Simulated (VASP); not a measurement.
# GaNi (Pm-3m) in VASP: notebook

Runs on GaNi. Level: PBEsol. Tasks: single point.

Everything below comes from runs of VASP 6.6.1. Logs are shortened: lines on timing, memory, paths and dates and some standing lists are left out, and cuts for length are marked.

## Step 1: The cell of the first run

Symmetry: Pm-3m, No. 221, cubic system. The conventional cell has a = 2.814 Å, b = 2.814 Å, c = 2.814 Å, α = 90.00°, β = 90.00°, γ = 90.00°. Within 3.2 Å of Ga (site symmetry m-3m) lie 8 Ni at 2.44 Å and 6 Ga at 2.81 Å. Within 3.2 Å of Ni (site symmetry m-3m) lie 8 Ga at 2.44 Å and 6 Ni at 2.81 Å.

## Step 2: Single point, PBEsol (11.14 Å³/atom)

Input file INCAR:

```
SYSTEM = GaNi
PREC = Accurate
ENCUT = 520
EDIFF = 1E-6
ISMEAR = 0
SIGMA = 0.1
LREAL = .False.
LASPH = .True.
NELM = 60
ALGO = Normal
ISIF = 2
LWAVE = .False.
LCHARG = .True.
GGA = PS
LELF = .True.
LVHAR = .True.
NBANDS = 18
```

Input file KPOINTS:

```
Automatic mesh
0
Gamma
  14 14 14
  0 0 0
```

Input file POSCAR:

```
GaNi
1.0
    2.8141975849      0.0000000000      0.0000000000
    0.0000000000      2.8141975849      0.0000000000
    0.0000000000      0.0000000000      2.8141975849
Ga Ni
1 1
Direct
    0.0000000000      0.0000000000      0.0000000000
    0.5000000000      0.5000000000      0.5000000000
```

Potentials or basis: VASP PAW PBE potentials, release 64 (Ga_d, Ni).

On the command line:

```
$ cat potpaw_PBE.64/Ga_d/POTCAR potpaw_PBE.64/Ni/POTCAR > POTCAR
$ mpirun -np 1 vasp_std > vasp.out
```

OUTCAR:

```text
SYSTEM = GaNi
   PREC = Accurate
   ENCUT = 520
   EDIFF = 1E-6
   ISMEAR = 0
   LREAL = .False.
   LASPH = .True.
   NELM = 60
   ISIF = 2
   GGA = PS

 ion  position               nearest neighbor table
   1  0.000  0.000  0.000-   2 2.44   2 2.44   2 2.44   2 2.44   2 2.44   2 2.44   2 2.44   2 2.44

   2  0.500  0.500  0.500-   1 2.44   1 2.44   1 2.44   1 2.44   1 2.44   1 2.44   1 2.44   1 2.44

  LATTYP: Found a simple cubic cell.
 ALAT       =     2.8141975849

  Lattice vectors:

 A1 = (   2.8141975849,   0.0000000000,   0.0000000000)
 A2 = (   0.0000000000,   2.8141975849,   0.0000000000)
 A3 = (   0.0000000000,   0.0000000000,   2.8141975849)

Analysis of symmetry for initial positions (statically):
=====================================================================
 Subroutine PRICEL returns:
 Original cell was already a primitive cell.

 Routine SETGRP: Setting up the symmetry group for a
 simple cubic supercell.

 Subroutine GETGRP returns: Found 48 space group operations
 (whereof 48 operations were pure point group operations)
 out of a pool of 48 trial point group operations.

The static configuration has the point symmetry O_h .

Analysis of symmetry for dynamics (positions and initial velocities):
=====================================================================
 Subroutine PRICEL returns:
 Original cell was already a primitive cell.

 Routine SETGRP: Setting up the symmetry group for a
 simple cubic supercell.

 Subroutine GETGRP returns: Found 48 space group operations
 (whereof 48 operations were pure point group operations)
 out of a pool of 48 trial point group operations.

The dynamic configuration has the point symmetry O_h .

 Subroutine INISYM returns: Found 48 space group operations
 (whereof 48 operations are pure point group operations),
 and found     1 'primitive' translations

----------------------------------------------------------------------------------------

                                     Primitive cell

  volume of cell :      22.2876

  direct lattice vectors                    reciprocal lattice vectors
     2.814197585  0.000000000  0.000000000     0.355341077  0.000000000  0.000000000
     0.000000000  2.814197585  0.000000000     0.000000000  0.355341077  0.000000000
     0.000000000  0.000000000  2.814197585     0.000000000  0.000000000  0.355341077

  length of vectors
     2.814197585  2.814197585  2.814197585     0.355341077  0.355341077  0.355341077

  position of ions in fractional coordinates (direct lattice)
     0.000000000  0.000000000  0.000000000
     0.500000000  0.500000000  0.500000000

  ion indices of the primitive-cell ions
   primitive index   ion index
                 1           1
                 2           2

----------------------------------------------------------------------------------------

 KPOINTS: Automatic mesh

Automatic generation of k-mesh.
 Grid dimensions read from file:
 generate k-points for:   14   14   14

 Generating k-lattice:

  Cartesian coordinates                     Fractional coordinates (reciprocal lattice)
     0.025381505  0.000000000  0.000000000     0.071428571  0.000000000  0.000000000
     0.000000000  0.025381505  0.000000000     0.000000000  0.071428571  0.000000000
     0.000000000  0.000000000  0.025381505     0.000000000  0.000000000  0.071428571

  Length of vectors
     0.025381505  0.025381505  0.025381505

  Shift w.r.t. Gamma in fractional coordinates (k-lattice)
     0.000000000  0.000000000  0.000000000

 Subroutine IBZKPT returns following result:
 ===========================================

 Found    120 irreducible k-points:

 Following reciprocal coordinates:
            Coordinates               Weight
  0.000000  0.000000  0.000000      1.000000
  0.071429  0.000000  0.000000      6.000000
  0.142857  0.000000  0.000000      6.000000
  0.214286  0.000000  0.000000      6.000000
  0.285714  0.000000  0.000000      6.000000
  0.357143  0.000000  0.000000      6.000000
[... 16 lines left out ...]
  0.285714  0.214286  0.000000     24.000000
  0.357143  0.214286  0.000000     24.000000
 [... further k-points ...]
   k-points           NKPTS =    120   k-points in BZ     NKDIM =    120   number of bands    NBANDS=     18
   number of dos      NEDOS =    301   number of ions     NIONS =      2
   total plane-waves  NPLWV =  13824
   dimension x,y,z NGX =    24 NGY =   24 NGZ =   24
   dimension x,y,z NGXF=    48 NGYF=   48 NGZF=   48
   ions per type =               1   1
   NGX,Y,Z   is equivalent  to a cutoff of  14.18, 14.18, 14.18 a.u.
   NGXF,Y,Z  is equivalent  to a cutoff of  28.36, 28.36, 28.36 a.u.
 SYSTEM =  GaNi
   PREC   = accura    normal or accurate (medium, high low for compatibility)
   ISTART =      0    job   : 0-new  1-cont  2-samecut
   ICHARG =      2    charge: 1-file 2-atom 10-const
   ISPIN  =      1    spin polarized calculation?
   LNONCOLLINEAR =      F non collinear calculations
   LSORBIT =      F    spin-orbit coupling
   LASPH  =      T    aspherical Exc in radial PAW
   ENCUT  =  520.0 eV  38.22 Ry    6.18 a.u.   5.23  5.23  5.23*2*pi/ulx,y,z
   NELM   =     60;   NELMIN=  2; NELMDL= -5     # of ELM steps
   EDIFF  = 0.1E-05   stopping-criterion for ELM
   LREAL  =      F    real-space projection
   EDIFFG = 0.1E-04   stopping-criterion for IOM
   NSW    =      0    number of steps for IOM
   IBRION =     -1    ionic relax: 0-MD 1-quasi-New 2-CG
   NFREE  =      0    steps in history (QN), initial steepest desc. (CG)
   ISIF   =      2    stress and relaxation
   ISYM   =      2    0-nonsym 1-usesym 2-fastsym
   POTIM  = 0.5000    time-step for ionic-motion
   TEBEG  =    0.0;   TEEND  =   0.0 temperature during run
   PSTRESS=    0.0 pullay stress
   NELECT =      23.0000    total number of electrons
   NUPDOWN=      -1.0000    fix difference up-down
   EMIN   =  10.00;   EMAX   =-10.00  energy-range for DOS
   EFERMI =   0.00;   METHOD = LEGACY
   ISMEAR =     0;   SIGMA  =   0.10  broadening in eV -4-tet -1-fermi 0-gaus
   EFERMI_NEDOS =   21; number of points for ismear=-14 and -15
   IALGO  =     38    algorithm
   IMIX   =      4    mixing-type and parameters
     AMIX     =   0.40;   BMIX     =  1.00
     AMIX_MAG =   1.60;   BMIX_MAG =  1.00
  volume/ion in A,a.u.               =      11.14        75.20
  Fermi-wavevector in a.u.,A,eV,Ry     =   1.654358  3.126284 37.237795  2.736901
  Thomas-Fermi vector in A             =   2.742639
   LORBIT       =      0    0 simple, 1 ext, 2 COOP (PROOUT), +10 PAW based schemes
   GGA     = PS    functional components
   LHFCALC =     F    Hartree Fock is set to
   AEXX    =    0.0000 exact exchange contribution
   IVDW    =     0    specifies the selected vdW correction
   LEPSILON=     F    determine dielectric tensor
   LRPA    =     F    only Hartree local field effects (RPA)
 non-spin polarized calculation
 Gauss-broadening in eV      SIGMA  =   0.10
  energy-cutoff  :      520.00
  volume of cell :       22.29
 maximum number of plane-waves:       624
 NGX is ok and might be reduce to    24
   NGX = 11   NGY = 11   NGZ = 11

 number of electron      22.9999979 magnetization

 Free energy of the ion-electron system (eV)
  ---------------------------------------------------
  ext. energy  EPLUGINS =         0.00000000
  ---------------------------------------------------
  free energy    TOTEN  =       -10.27523551 eV

  energy without entropy =      -10.27133938  energy(sigma->0) =      -10.27328744

 E-fermi :  10.3922     XC(G=0): -13.6909

 val. band max:       10.2968952423   @ k =   0.4286   0.4286   0.2143
 cond. band min:      10.4017685888   @ k =   0.4286   0.3571   0.2143
 fundamental gap:      0.1048733465
 Fermi energy:        10.3921760701

 k-point     1 :       0.0000    0.0000    0.0000
  band No.  band energies     occupation
      1      -5.0327      2.00000
      2      -5.0327      2.00000
      3      -4.6149      2.00000
      4      -4.6149      2.00000
      5      -4.6149      2.00000
      6      -2.5405      2.00000
[... 10 lines left out ...]
     17      23.2923      0.00000
     18      33.8971      0.00000

 k-point     2 :       0.0714    0.0000    0.0000
  band No.  band energies     occupation
      1      -5.0293      2.00000
      2      -5.0170      2.00000
      3      -4.6208      2.00000
      4      -4.6208      2.00000
      5      -4.6135      2.00000
      6      -2.4394      2.00000
[... 10 lines left out ...]
     17      23.8081      0.00000
     18      32.9747      0.00000

 k-point     3 :       0.1429    0.0000    0.0000
  band No.  band energies     occupation
      1      -5.0197      2.00000
      2      -4.9739      2.00000
      3      -4.6375      2.00000
      4      -4.6375      2.00000
      5      -4.6096      2.00000
      6      -2.1352      2.00000
[... 10 lines left out ...]
     17      25.6981      0.00000
     18      31.3291      0.00000

 k-point     4 :       0.2143    0.0000    0.0000
  band No.  band energies     occupation
      1      -5.0059      2.00000
      2      -4.9144      2.00000
      3      -4.6615      2.00000
      4      -4.6615      2.00000
      5      -4.6040      2.00000
      6      -1.6271      2.00000
[... 375 lines left out ...]
      4      -4.6670      2.00000
      5      -4.6484      2.00000
      6      -0.7367      2.00000
[... 10 lines left out ...]
     17      27.8957      0.00000
     18      29.5724      0.00000

 k-point    23 :       0.2857    0.2143    0.0000
  band No.  band energies     occupation
      1      -4.9289      2.00000
      2      -4.7843      2.00000
      3      -4.7551      2.00000
      4      -4.6906      2.00000
      5      -4.6531      2.00000
      6      -0.0558      2.00000
[... 10 lines left out ...]
     17      28.1831      0.00000
     18      28.5038      0.00000

 k-point    24 :       0.3571    0.2143    0.0000
  band No.  band energies     occupation
      1      -4.9154      2.00000
      2      -4.8210      2.00000
      3      -4.7162      2.00000
      4      -4.6959      2.00000
      5      -4.6527      2.00000
      6       0.7950      2.00000
[... 10 lines left out ...]
     17      26.4795      0.00000
     18      27.4085      0.00000

 [... further k-points ...]
[... 5 lines left out ...]
  --------------------------------------------------------------------------------------
  -------------------------------------------------------------------------------------
  Total        1.8100094      1.8100094      1.8100094      0.0000000     -0.0000000      0.0000000
  in kB      130.1150868    130.1150868    130.1150868      0.0000000     -0.0000000      0.0000000
  external PRESSURE =     130.1150868 kB  Pullay stress =       0.0000000 kB

 VOLUME and BASIS-vectors are now :
 -----------------------------------------------------------------------------
  energy-cutoff  :      520.00
  volume of cell :       22.29
      direct lattice vectors                 reciprocal lattice vectors
     2.814197585  0.000000000  0.000000000     0.355341077  0.000000000  0.000000000
     0.000000000  2.814197585  0.000000000     0.000000000  0.355341077  0.000000000
     0.000000000  0.000000000  2.814197585     0.000000000  0.000000000  0.355341077

 POSITION                                       TOTAL-FORCE (eV/Angst)
 -----------------------------------------------------------------------------------
      0.00000      0.00000      0.00000         0.000000      0.000000      0.000000
      1.40710      1.40710      1.40710         0.000000      0.000000      0.000000
 -----------------------------------------------------------------------------------
    total drift:                                0.000000      0.000000     -0.000000

  FREE ENERGIE OF THE ION-ELECTRON SYSTEM (eV)
  ---------------------------------------------------
  free  energy   TOTEN  =       -10.2752355053 eV

  energy  without entropy=      -10.2713393837  energy(sigma->0) =      -10.27328744
```

Run time: 27 s. Hardware: 1 thread of Intel Xeon 6975P-C, shared host; peak memory 0.18 GiB.

Results:

* Free energy: -10.2752 eV
* Pressure: 13.0 GPa
* Band gap on the k mesh: zero (an odd number of electrons rules out a gap without spin polarisation)

Caveat: the PAW data sets were made with another functional, which shifts forces and pressure a little.

## Step 3: Single point, PBEsol (11.50 Å³/atom)

This run uses another cell than the first one, of 11.50 Å³/atom.

Input file INCAR:

```
PREC = Accurate
ENCUT = 520
EDIFF = 1E-6
ISMEAR = 0
SIGMA = 0.1
LREAL = False
LASPH = True
NELM = 100
ALGO = Normal
ISIF = 2
LWAVE = False
LCHARG = False
GGA = PS
NBANDS = 18
```

Input file KPOINTS:

```
Automatic mesh
0
Gamma
  14 14 14
```

Input file POSCAR:

```
GaNi
1.0
    2.8438228945      0.0000000000      0.0000000000
    0.0000000000      2.8438228945      0.0000000000
    0.0000000000      0.0000000000      2.8438228945
Ga Ni
1 1
Direct
    0.0000000000      0.0000000000      0.0000000000
    0.5000000000      0.5000000000      0.5000000000
```

Potentials or basis: VASP PAW PBE potentials, release 64 (Ga_d, Ni).

On the command line:

```
$ cat potpaw_PBE.64/Ga_d/POTCAR potpaw_PBE.64/Ni/POTCAR > POTCAR
$ mpirun -np 1 vasp_std > vasp.out
```

Wall time 32 s (1 thread of Intel Xeon 6975P-C, shared host); peak memory 0.18 GiB.

Results (log left out):

```yaml
Free_energy: -10.3172 eV
Pressure: 6.1 GPa
Band_gap_on_the_k_mesh: zero (an odd number of electrons rules out a gap without spin polarisation)
```

Levels at points of the mesh, in eV from the Fermi level:
```csv
k point,band 10,band 11,band 12,band 13,band 14,band 15
"(0.00, 0.00, 0.00)",-1.51,-1.51,5.03,5.03,5.03,10.84
"(0.50, 0.00, 0.00)",-2.42,-1.51,-0.67,10.57,10.57,11.80
"(0.50, 0.50, 0.00)",-1.94,-1.94,-1.02,1.63,2.45,11.82
"(0.50, 0.50, 0.50)",-0.99,0.77,3.51,3.51,3.51,4.23
```

Caveat: the PAW data sets were made with another functional, which shifts forces and pressure a little. Spin polarisation is off, so any magnetic state and its effect on volume and gap are missing.

## Step 4: Single point, PBEsol

This run uses another cell than the first one, of 11.86 Å³/atom.

Input file INCAR:

```
  PREC = Accurate
  ENCUT = 520
  EDIFF = 1E-7
  ISMEAR = 0
  SIGMA = 0.1
  LREAL = False
  LASPH = True
  NELM = 80
  ALGO = Fast
  ISIF = 2
  LWAVE = False
  LCHARG = False
  GGA = PS
  NBANDS = 18
```

Input file KPOINTS:

```
regular mesh
0
Gamma
  14 14 14
```

Input file POSCAR:

```
GaNi
1.0
    2.8728434998      0.0000000000      0.0000000000
    0.0000000000      2.8728434998      0.0000000000
    0.0000000000      0.0000000000      2.8728434998
Ga Ni
1 1
Direct
    0.0000000000      0.0000000000      0.0000000000
    0.5000000000      0.5000000000      0.5000000000
```

On the command line:

```
$ cat potpaw_PBE.64/Ga_d/POTCAR potpaw_PBE.64/Ni/POTCAR > POTCAR
$ mpirun -np 1 vasp_std > vasp.out
```

It took 61 s on 1 thread of Intel Xeon 6975P-C, shared host; peak memory 0.18 GiB.

The run converged. Its results:

* Free energy: -10.3311 eV
* Pressure: 0.3 GPa
* Band gap on the k mesh: zero (an odd number of electrons rules out a gap without spin polarisation)

Levels at points of the mesh, in eV from the Fermi level:
```csv
k point,band 9,band 10,band 11,band 12,band 13,band 14,band 15,band 16
"(0.00, 0.00, 0.00)",-1.45,-1.45,-1.45,4.94,4.94,4.94,10.66,10.66
"(0.50, 0.00, 0.00)",-2.31,-2.31,-1.45,-0.65,10.30,10.30,11.66,12.19
"(0.50, 0.50, 0.00)",-2.92,-1.87,-1.87,-0.98,1.50,2.35,11.52,15.02
"(0.50, 0.50, 0.50)",-0.95,-0.95,0.58,3.47,3.47,3.47,4.12,4.12
```

Caveat: the PAW data sets were made with another functional, which shifts forces and pressure a little. Spin polarisation is off, so any magnetic state and its effect on volume and gap are missing.

## Step 5: Overview

| cell | gap on the mesh (eV) | pressure (GPa) |
| --- | --- | --- |
| a = 2.814 Å, 2 atoms | none | 13.0 |
| a = 2.844 Å, 2 atoms | none | 6.1 |
| a = 2.873 Å, 2 atoms | none | 0.3 |

Alike in all rows: task single point; level PBEsol; potentials or basis VASP PAW PBE potentials, release 64 (Ga_d, Ni); no spin polarisation; k mesh 14 × 14 × 14; cutoff (eV) 520; smearing gaussian 0.1 eV.

Caveats: the PAW data sets were made with another functional, which shifts forces and pressure a little.

Total energies depend on the potentials used, so only differences within one code and one set of settings carry meaning.
